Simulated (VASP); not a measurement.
# Na2S: vacancies and antisites compared, part 6 of 14

Aim: formation energies of the vacancies and antisites of Na2S, in the two limits of its composition. The start is a cell from a database of measured crystal structures.

VASP 6.6.1, plane waves and PAW; the level of theory is named at each step.

So far. Step 6 (Relaxing the atoms): The run ended after 5 ionic steps, 0.018 eV below its first step, once the forces on the free atoms met EDIFFG = -0.03. Step 6 (Relaxing the atoms): Energy at zero smearing: -32.88742 eV.

The database entry behind the starting cell differs from later determinations by our own check (about 0.15 % long), so it need not match the best structure at ambient conditions.

### Step 7. Relaxing the defect, 35 atoms, spin collinear, charge 0

This step: PBE, spin-polarised, with small moments to start from; plane waves and PAW (S, Na) (VASP 6.6.1).

System of this step: Na23S12. The cell holds 35 atoms: 12 S and 23 Na. Its edges and angles: a = 9.259 Å, b = 9.259 Å, c = 13.888 Å, α = 60.0°, β = 60.0°, γ = 60.0°. It derives from Na2S. Nearest the centre at fractional (0.375, 0.375, 0.250): S8 at 2.79 Å, S11 at 2.81 Å, S5 at 2.82 Å, S10 at 2.86 Å, Na27 at 3.21 Å, Na25 at 3.22 Å, Na33 at 3.23 Å, Na30 at 3.24 Å.

Atoms within 3.3 Å of the defect's centre start slightly displaced, with symmetry off, so that a distortion can develop. The atoms relax at the host's fixed cell.

File INCAR:

```
SYSTEM = Na23S12
PREC = Normal
ENCUT = 300
EDIFF = 1E-05
NELM = 120
ISMEAR = 0
SIGMA = 0.05
LREAL = Auto
ALGO = Fast
GGA = PE
ISPIN = 2
MAGMOM = 0 0 0 0 0.6 0 0 0.6 0 0.6 0.6 0 0 0 0 0 0 0 0 0 0 0 0 0 0 0 0 0 0 0 0 0 0 0 0
LORBIT = 11
LWAVE = True
LCHARG = .TRUE.
NCORE = 8
IBRION = 2
NSW = 50
ISIF = 2
EDIFFG = -0.03
POTIM = 0.4
MAXMIX = 40
ISYM = 0
```

File POSCAR:

```
Na23S12
1.0
    0.0000000000      6.5470000000      6.5470000000
    6.5470000000      0.0000000000      6.5470000000
    9.8205000000      9.8205000000      0.0000000000
S Na
12 23
Direct
    0.0000000000      0.0000000000      0.0000000000
    0.0000000000      0.0000000000      0.3333333300
    0.0000000000      0.0000000000      0.6666666700
    0.0000000000      0.5000000000      0.0000000000
    0.0019711200      0.4923198000      0.3313508800
    0.0000000000      0.5000000000      0.6666666700
    0.5000000000      0.0000000000      0.0000000000
    0.4961505700      0.0054601400      0.3338675600
    0.5000000000      0.0000000000      0.6666666700
    0.5015675800      0.4994414100      0.9975566700
    0.5014691100      0.4978012800      0.3317149300
    0.5000000000      0.5000000000      0.6666666700
    0.3750000000      0.3750000000      0.5833333300
    0.3750000000      0.3750000000      0.9166666700
    0.3750000000      0.8750000000      0.2500000000
    0.3750000000      0.8750000000      0.5833333300
    0.3750000000      0.8750000000      0.9166666700
    0.8750000000      0.3750000000      0.2500000000
    0.8750000000      0.3750000000      0.5833333300
    0.8750000000      0.3750000000      0.9166666700
    0.8750000000      0.8750000000      0.2500000000
    0.8750000000      0.8750000000      0.5833333300
    0.8750000000      0.8750000000      0.9166666700
    0.1250000000      0.1250000000      0.0833333300
    0.1254585500      0.1328903600      0.4144733600
    0.1250000000      0.1250000000      0.7500000000
    0.1299072600      0.6209565800      0.0861788000
    0.1230857300      0.6219143700      0.4167894500
    0.1250000000      0.6250000000      0.7500000000
    0.6241750600      0.1335648500      0.0815781000
    0.6282740400      0.1197428200      0.4192935300
    0.6250000000      0.1250000000      0.7500000000
    0.6202166800      0.6236375100      0.0847335200
    0.6250000000      0.6250000000      0.4166666700
    0.6250000000      0.6250000000      0.7500000000
```

File KPOINTS:

```
Automatic mesh
0
Gamma
2 2 1
0 0 0
```

The projector-augmented-wave data sets are S and Na (PBE family, release 64).

Launch:

```bash
> mpirun -np 8 vasp_std
```

Output:

```text
[banner, memory and clock lines left out]
running    8 mpi-ranks, on    1 nodes
 distrk:  each k-point on    8 cores,    1 groups
 distr:  one band on    8 cores,    1 groups

 POSCAR found type information on POSCAR S Na
 POSCAR found :  2 types and      35 ions
 [... a notice as in an earlier step ...]

 LDA part: xc-table for (Slater+PW92), standard interpolation
 [... a notice as in an earlier step ...]

 POSCAR, INCAR and KPOINTS ok, starting setup
 FFT: planning ... GRIDC
 FFT: planning ... GRID_SOFT
 FFT: planning ... GRID
 WAVECAR not read
 entering main loop
       N       E                     dE             d eps       ncg     rms          rms(c)
DAV:   1     0.401391571986E+03    0.40139E+03   -0.22393E+04  1056   0.691E+02
DAV:   2    -0.505217563897E+02   -0.45191E+03   -0.43382E+03  1448   0.164E+02
DAV:   3    -0.121788305400E+03   -0.71267E+02   -0.70442E+02  1296   0.672E+01
DAV:   4    -0.124973673086E+03   -0.31854E+01   -0.31775E+01  1224   0.183E+01
DAV:   5    -0.125114500659E+03   -0.14083E+00   -0.14073E+00  1344   0.362E+00    0.130E+01
RMM:   6    -0.116091990223E+03    0.90225E+01   -0.18262E+01  1056   0.885E+00    0.888E+00
RMM:   7    -0.115591942401E+03    0.50005E+00   -0.10171E+01  1056   0.671E+00    0.761E+00
RMM:   8    -0.115729245838E+03   -0.13730E+00   -0.11148E+00  1062   0.301E+00    0.526E+00
RMM:   9    -0.116039930062E+03   -0.31068E+00   -0.67525E-01  1071   0.206E+00    0.387E+00
RMM:  10    -0.115831750546E+03    0.20818E+00   -0.18034E-01  1059   0.123E+00    0.203E+00
RMM:  11    -0.115824606090E+03    0.71445E-02   -0.82848E-02  1088   0.670E-01    0.110E+00
RMM:  12    -0.115834115803E+03   -0.95097E-02   -0.21897E-02  1228   0.370E-01    0.912E-01
RMM:  13    -0.115837441303E+03   -0.33255E-02   -0.20418E-02  1071   0.334E-01    0.361E-01
RMM:  14    -0.115842101673E+03   -0.46604E-02   -0.10580E-02  1072   0.270E-01    0.473E-01
RMM:  15    -0.115843478547E+03   -0.13769E-02   -0.24698E-03  1056   0.150E-01    0.231E-01
RMM:  16    -0.115843706399E+03   -0.22785E-03   -0.16775E-03  1060   0.111E-01    0.111E-01
RMM:  17    -0.115843803864E+03   -0.97465E-04   -0.24821E-04  1074   0.518E-02    0.541E-02
RMM:  18    -0.115843894147E+03   -0.90283E-04   -0.14253E-04  1047   0.349E-02    0.407E-02
RMM:  19    -0.115843909571E+03   -0.15424E-04   -0.49171E-05   915   0.200E-02    0.317E-02
RMM:  20    -0.115843922127E+03   -0.12556E-04   -0.14532E-05   680   0.117E-02    0.246E-02
RMM:  21    -0.115843929214E+03   -0.70869E-05   -0.15430E-05   695   0.111E-02
   1 F= -.11584393E+03 E0= -.11583089E+03  d E =-.115844E+03  mag=     0.9996
 curvature:   0.00 expect dE= 0.000E+00 dE for cont linesearch  0.000E+00
 trial: gam= 0.00000 g(F)=  0.479E-01 g(S)=  0.000E+00 ort = 0.000E+00 (trialstep = 0.100E+01)
 search vector abs. value=  0.479E-01
 bond charge predicted
       N       E                     dE             d eps       ncg     rms          rms(c)
DAV:   1    -0.115881752532E+03   -0.37830E-01   -0.14938E+00  1256   0.305E+00    0.673E-01
RMM:   2    -0.115887028748E+03   -0.52762E-02   -0.67327E-02  1056   0.933E-01    0.321E-01
RMM:   3    -0.115888830541E+03   -0.18018E-02   -0.19381E-02  1120   0.479E-01    0.285E-01
RMM:   4    -0.115889093191E+03   -0.26265E-03   -0.38090E-03  1238   0.205E-01    0.273E-01
RMM:   5    -0.115889015124E+03    0.78068E-04   -0.27065E-04  1113   0.565E-02    0.229E-01
RMM:   6    -0.115888714466E+03    0.30066E-03   -0.84091E-04  1054   0.615E-02    0.902E-02
RMM:   7    -0.115888975233E+03   -0.26077E-03   -0.26143E-03  1206   0.979E-02    0.140E-01
RMM:   8    -0.115888853180E+03    0.12205E-03   -0.12528E-04   992   0.386E-02    0.107E-01
RMM:   9    -0.115888719037E+03    0.13414E-03   -0.32708E-04  1064   0.364E-02    0.622E-02
RMM:  10    -0.115888723601E+03   -0.45645E-05   -0.48161E-04  1187   0.473E-02    0.228E-02
RMM:  11    -0.115888714115E+03    0.94860E-05   -0.26571E-05   755   0.191E-02
   2 F= -.11588871E+03 E0= -.11587557E+03  d E =-.447849E-01  mag=     0.9984
[... from here on, the cycles between the ionic steps are left out ...]
   3 F= -.11598465E+03 E0= -.11597115E+03  d E =-.140720E+00  mag=     0.9933
   4 F= -.11600102E+03 E0= -.11598694E+03  d E =-.157090E+00  mag=     0.9775
   5 F= -.11602381E+03 E0= -.11600992E+03  d E =-.179882E+00  mag=     0.9835
   6 F= -.11604288E+03 E0= -.11602873E+03  d E =-.190652E-01  mag=     0.9785
   7 F= -.11607397E+03 E0= -.11605905E+03  d E =-.501596E-01  mag=     0.9552
   8 F= -.11607569E+03 E0= -.11606052E+03  d E =-.518795E-01  mag=     0.9509
   9 F= -.11608764E+03 E0= -.11607210E+03  d E =-.119486E-01  mag=     0.9344
  10 F= -.11609219E+03 E0= -.11607636E+03  d E =-.164999E-01  mag=     0.9183
  11 F= -.11609242E+03 E0= -.11607652E+03  d E =-.167284E-01  mag=     0.9131
 curvature:  -6.53 expect dE=-0.607E-02 dE for cont linesearch -0.136E-05
 trial: gam= 0.21559 g(F)=  0.929E-03 g(S)=  0.000E+00 ort = 0.347E-04 (trialstep = 0.497E+01)
 search vector abs. value=  0.121E-02
 bond charge predicted
       N       E                     dE             d eps       ncg     rms          rms(c)
DAV:   1    -0.116094529270E+03   -0.21005E-02   -0.17003E-01  1064   0.117E+00    0.310E-01
RMM:   2    -0.116095608216E+03   -0.10789E-02   -0.14049E-02  1060   0.431E-01    0.185E-01
RMM:   3    -0.116096045602E+03   -0.43739E-03   -0.45486E-03  1338   0.219E-01    0.197E-01
RMM:   4    -0.116095798441E+03    0.24716E-03   -0.23881E-04  1058   0.495E-02    0.145E-01
RMM:   5    -0.116095639113E+03    0.15933E-03   -0.23518E-04  1056   0.372E-02    0.117E-01
RMM:   6    -0.116095539177E+03    0.99936E-04   -0.16783E-03  1363   0.815E-02    0.367E-02
RMM:   7    -0.116095536608E+03    0.25692E-05   -0.81596E-05  1038   0.313E-02
  12 F= -.11609554E+03 E0= -.11607951E+03  d E =-.311700E-02  mag=     0.9030
 trial-energy change:   -0.003117  1 .order   -0.003247   -0.004653   -0.001841
 step:   8.2223(harm=  8.2223)  dis= 0.01517  next Energy=  -116.096269 (dE=-0.385E-02)
 reached required accuracy - stopping structural energy minimisation
 writing wavefunctions
```

Run time: 3.2 min. Hardware: 8 MPI ranks of AMD EPYC 7R43, shared host; peak memory 1 GiB; 26 min of CPU time.

Parts of OUTCAR (step 7):

```text
   k-points           NKPTS =      4   k-points in BZ     NKDIM =      4   number of bands    NBANDS=     66

   NELECT =      95.0000    total number of electrons

 E-fermi :   0.3222

 spin component 1
 k-point     1 :       0.0000    0.0000    0.0000
  band No.  band energies     occupation
    ...
     44       0.1680      0.99999
     45       0.1715      0.99999
     46       0.2662      0.94331
     47       0.2664      0.94271
     48       0.2711      0.92574
     49       2.8428      0.00000
     50       4.2380      0.00000
     51       4.6054      0.00000
     52       4.6212      0.00000
     53       4.6538      0.00000
    ...

 k-point     2 :       0.5000    0.0000    0.0000
  band No.  band energies     occupation
    ...
     44       0.0987      1.00000
     45       0.1733      0.99999
     46       0.1892      0.99992
     47       0.2118      0.99910
     48       0.2155      0.99873
     49       4.1230      0.00000
     50       4.2222      0.00000
     51       4.6201      0.00000
     52       4.6445      0.00000
     53       5.0835      0.00000
    ...

  Total       -0.8726877     -0.8506180     -0.9479976      0.3730505     -0.1439902     -0.1480131
  in kB       -1.6608147     -1.6188137     -1.8041372      0.7099535     -0.2740282     -0.2816842
  external PRESSURE =      -1.6945885 kB  Pullay stress =       0.0000000 kB

 POSITION                                       TOTAL-FORCE (eV/Angst)
 -----------------------------------------------------------------------------------
      6.55548      6.55752     13.09111         0.003292     -0.002653     -0.002185
      3.25711      3.26175      0.01140         0.002961     -0.007360      0.021383
      6.54745      6.54751      0.00519        -0.005567     -0.003042      0.002999
      3.27766      6.55404      9.80938         0.008792      0.007876     -0.007863
      6.62351      9.75672      9.74451        -0.010305     -0.004461     -0.007076
      9.78886      6.53394      3.29645         0.003661      0.004687      0.001727
      6.55299      3.28062      9.80911         0.009073      0.004873     -0.001589
      9.75892      6.62238      9.74634        -0.001253     -0.003531     -0.007409
      6.53498      9.79423      3.29783        -0.002804     -0.003453      0.002318
     13.00029     12.99976      6.64632         0.001833      0.004883     -0.008977
      6.61732      6.61778      6.60800        -0.002262      0.004332      0.006923
      9.83454      9.83315      6.51597        -0.000711      0.000811      0.002670
      8.19731      8.19900      4.89848         0.001805     -0.001083      0.001221
     11.44978     11.44923      4.90813        -0.005173     -0.000113      0.006560
      8.17899      4.91238      8.18899        -0.000530      0.012493     -0.001483
     11.47243      8.19127      8.16251        -0.002140     -0.004037     -0.003706
     14.71853     11.43542      8.20574        -0.007891     -0.006695      0.000533
      4.90947      8.17927      8.18717         0.014686      0.002107     -0.000156
      8.19086     11.46738      8.15871        -0.005088      0.005704      0.000971
     11.43495     14.71966      8.20368        -0.010431     -0.009252      0.002783
      8.17922      8.17923     11.46009         0.000319     -0.000412     -0.023011
     11.41510     11.42281     11.51361        -0.011849     -0.018771      0.017475
     14.77965     14.78136     11.41179         0.016469      0.014424     -0.013295
      1.63085      1.63517      1.64031         0.001824     -0.002607     -0.006939
[...]
-----------------------------------------------------------------------------------
    total drift:                                0.009158      0.000849      0.007635

  FREE ENERGIE OF THE ION-ELECTRON SYSTEM (eV)
  ---------------------------------------------------
  free  energy   TOTEN  =      -116.0955366078 eV

  energy  without entropy=     -116.0634883310  energy(sigma->0) =     -116.07951247

 magnetization (x)
# of ion       s       p       d       tot
------------------------------------------
    1        0.000   0.012   0.000   0.012
    2        0.000   0.020   0.000   0.020
    3        0.000   0.008   0.000   0.008
    4        0.000   0.014   0.000   0.014
    5        0.003   0.100   0.000   0.103
    6        0.000   0.017   0.000   0.018
    7        0.000   0.014   0.000   0.014
    8        0.002   0.099   0.000   0.102
    9        0.000   0.017   0.000   0.017
   10        0.002   0.063   0.000   0.064
   11        0.003   0.106   0.000   0.109
   12        0.001   0.028   0.000   0.029
   13       -0.000  -0.000   0.000  -0.000
   14       -0.000   0.000   0.000  -0.000
   15       -0.000  -0.000   0.000  -0.001
   16       -0.000  -0.000   0.000  -0.000
   17       -0.000  -0.000   0.000  -0.000
   18       -0.000  -0.000   0.000  -0.001
   19       -0.000  -0.000   0.000  -0.000
   20       -0.000  -0.000   0.000  -0.000
   21       -0.000  -0.000   0.000  -0.001
   22       -0.000  -0.000   0.000  -0.000
   23       -0.000  -0.000   0.000  -0.000
[...]
--------------------------------------------------
tot          0.004   0.500   0.000   0.504

[... 4 parts as in an earlier step ...]

[... 11 further parts left out ...]
```

Step by step:

```csv
step,energy less that of the first step (eV),largest force (eV/Å)
1,0.0000,0.5854
2,-0.0448,0.4950
3,-0.1407,0.2217
4,-0.1571,0.3959
5,-0.1799,0.1520
6,-0.1989,0.1277
7,-0.2300,0.0849
8,-0.2318,0.1051
9,-0.2437,0.0735
10,-0.2483,0.0504
11,-0.2485,0.0512
12,-0.2516,0.0283
```

The atoms that moved most (Å):

```csv
atom,dx,dy,dz,length
Na31,0.004,-0.226,0.017,0.227
Na28,-0.166,0.005,0.038,0.170
Na30,0.161,0.016,-0.045,0.167
S8,-0.103,0.095,-0.085,0.164
S5,0.146,-0.057,-0.039,0.162
Na33,-0.014,0.008,-0.152,0.153
S11,0.101,0.077,0.066,0.143
S10,-0.066,-0.081,0.093,0.139
```

The relaxed structure:

```xyz
35
Lattice="0.0000 6.5470 6.5470 6.5470 0.0000 6.5470 9.8205 9.8205 0.0000" Properties=species:S:1:pos:R:3 pbc="T T T"
S     0.0085    0.0105   -0.0029
S     3.2571    3.2618    0.0114
S     6.5474    6.5475    0.0052
S     3.2777    0.0070    3.2624
S     6.6235    3.2097    3.1975
S     9.7889    6.5339    3.2965
S     0.0060    3.2806    3.2621
S     3.2119    6.6224    3.1993
S     6.5350    9.7942    3.2978
S    13.0003   12.9998    6.6463
S     6.6173    6.6178    6.6080
S     9.8345    9.8332    6.5160
Na    8.1973    8.1990    4.8985
Na   11.4498   11.4492    4.9081
Na    8.1790    4.9124    8.1890
Na   11.4724    8.1913    8.1625
Na   14.7185   11.4354    8.2057
Na    4.9095    8.1793    8.1872
Na    8.1909   11.4674    8.1587
Na   11.4349   14.7197    8.2037
Na    8.1792    8.1792   11.4601
Na   11.4151   11.4228   11.5136
Na   14.7797   14.7814   11.4118
Na    1.6309    1.6352    1.6403
Na    4.9069    4.9082    1.8110
Na    8.1833    8.1847    1.6193
Na    4.9018    1.8352    4.9177
Na    7.9988    4.9040    4.9152
Na   11.4818    8.1709    4.9015
Na    1.8361    4.9033    4.9164
Na    4.9055    8.0051    4.9142
Na    8.1693   11.4817    4.9015
Na    4.9010    4.9010    7.9911
Na    8.2362    8.2317    8.1269
Na   11.4182   11.4176    8.2463
```

This step gave:

```
electronic cycles                                 : 128
electrons                                         : 95
free energy (TOTEN)                               : -116.0955 eV
energy at zero smearing                           : -116.0795 eV
Fermi energy                                      : 0.3222 eV
moment of the cell, from the last line of the log : 0.903 μB
```

Spin moment in the PAW sphere by element, in μB:

```csv
element,atoms,mean,spread (r.m.s.),least,largest
S,12,0.043,0.038,0.008,0.109
Na,23,0.000,0.000,-0.001,0.000
```

The atoms nearest the centre:

```csv
atom,distance (Å),spin moment in the PAW sphere (μB)
S11,2.95,0.109
S8,2.96,0.102
S5,2.96,0.103
S10,3.00,0.064
Na30,3.07,0.000
Na27,3.08,0.000
Na33,3.08,0.000
Na28,3.09,0.000
Na31,3.09,0.000
Na25,3.10,0.000
Na18,4.63,-0.001
Na15,4.63,-0.001
Na21,4.63,-0.001
Na14,4.64,0.000
```

Spin density in the ac plane at fractional y = 0.375, through the centre, with atoms of Na within 0.45 Å of it.

Ten even steps from '0' (-0.03 × 1e-2 e/Å³) to '9' (1.85 × 1e-2 e/Å³), each cell a mean:
```
00000000000001111000000000
00000000000000011000000000
00000000000000000000000000
00000000000000000000000000
00000000000000000000000000
00000000000011100000000000
10000000000011110000000000
00000000000011111000000000
00000000000001110000000000
00000000000000000000000000
00000000000000000000000000
00000000000000000000000000
00000000000000000000000000
12110000001111110000000000
47631000002465321100000111
48973100001369842100000011
13553100000124542100000000
00111100000000111000000000
00000000000000000000000000
00000000000000000000000000
00000000000000000000000000
00000000000122110000000000
00000000000123321000000000
01100000000012221000000000
```
Columns run along a (9.3 Å), rows up along c (13.9 Å). Atoms in or near the plane, at fractional coordinates: Na at (0.37, 0.59), Na at (0.37, 0.92), Na at (0.87, 0.25), Na at (0.87, 0.59), Na at (0.88, 0.91).

Valence density in the ac plane at fractional y = 0.375, through the centre, with atoms of Na within 0.45 Å of it. It is the smooth field of the valence electrons, not physical close to the nuclei.

Ten even steps from '_' (0.01 e/Å³) to '@' (0.59 e/Å³), each cell a mean:
```
--++++==--..____________::--++**++--..____________..
__..........______________....::::::..______________
____________________________________________________
____________________________________________________
..__________________........____________________....
--::..______________..--====--..______________..::--
%%##++::..__________..==**@@%%++::..__________..--**
%%@@%%++::..________..::++%%@@%%++::..________..::==
--++++==--..____________..--++++==::..____________..
....::::....________________..........______________
____________________________________________________
____________________________________________________
..____________________........________________......
==::..______________..::--==--::..__________..::--==
%%##==::____________..::++##%%++--..__________::==**
##%%**--..____________..--**%%##++::..________..::++
--====--..______________..::--====::..____________..
__........____________________........______________
____________________________________________________
____________________________________________________
..____________________________________________......
==--..______________....::::....______________..--==
%%%%++--..__________..::==**++==::..__________..--**
%%@@%%++::..__________::==##%%##==::..________..::==
```
Columns run along a (9.3 Å), rows up along c (13.9 Å). Atoms in or near the plane, at fractional coordinates: Na at (0.37, 0.59), Na at (0.37, 0.92), Na at (0.87, 0.25), Na at (0.87, 0.59), Na at (0.88, 0.91).

The run ended after 12 ionic steps, 0.252 eV below its first step, once the forces on the free atoms met EDIFFG = -0.03.

The 4 first neighbours (S) lie 2.83 Å from the site in the perfect crystal and 2.97 Å on average after the relaxation (+4.7 %).

Levels at the Fermi energy are partly filled: the carrier is shared among close levels or spread over a band.

(Continued in part 7 of 14.)

[Lines on the potential files, build, host, timing and source positions are cut from VASP's logs without a mark.]

[Logs are printed without paths, hosts, clocks, repeated set-up lines and the standing remarks that a program may print on its own settings, such as how far it seeks lower states.]

[Hosts, paths, dates, database ids (printed as entryN), source tags and the programs' standing remarks are cut or masked in the printed files.]

[In band tables of VASP the shares of atoms and orbitals are scaled to a sum of 1 inside the atoms' spheres.]

[Runs that stopped without an error message from VASP are left out.]
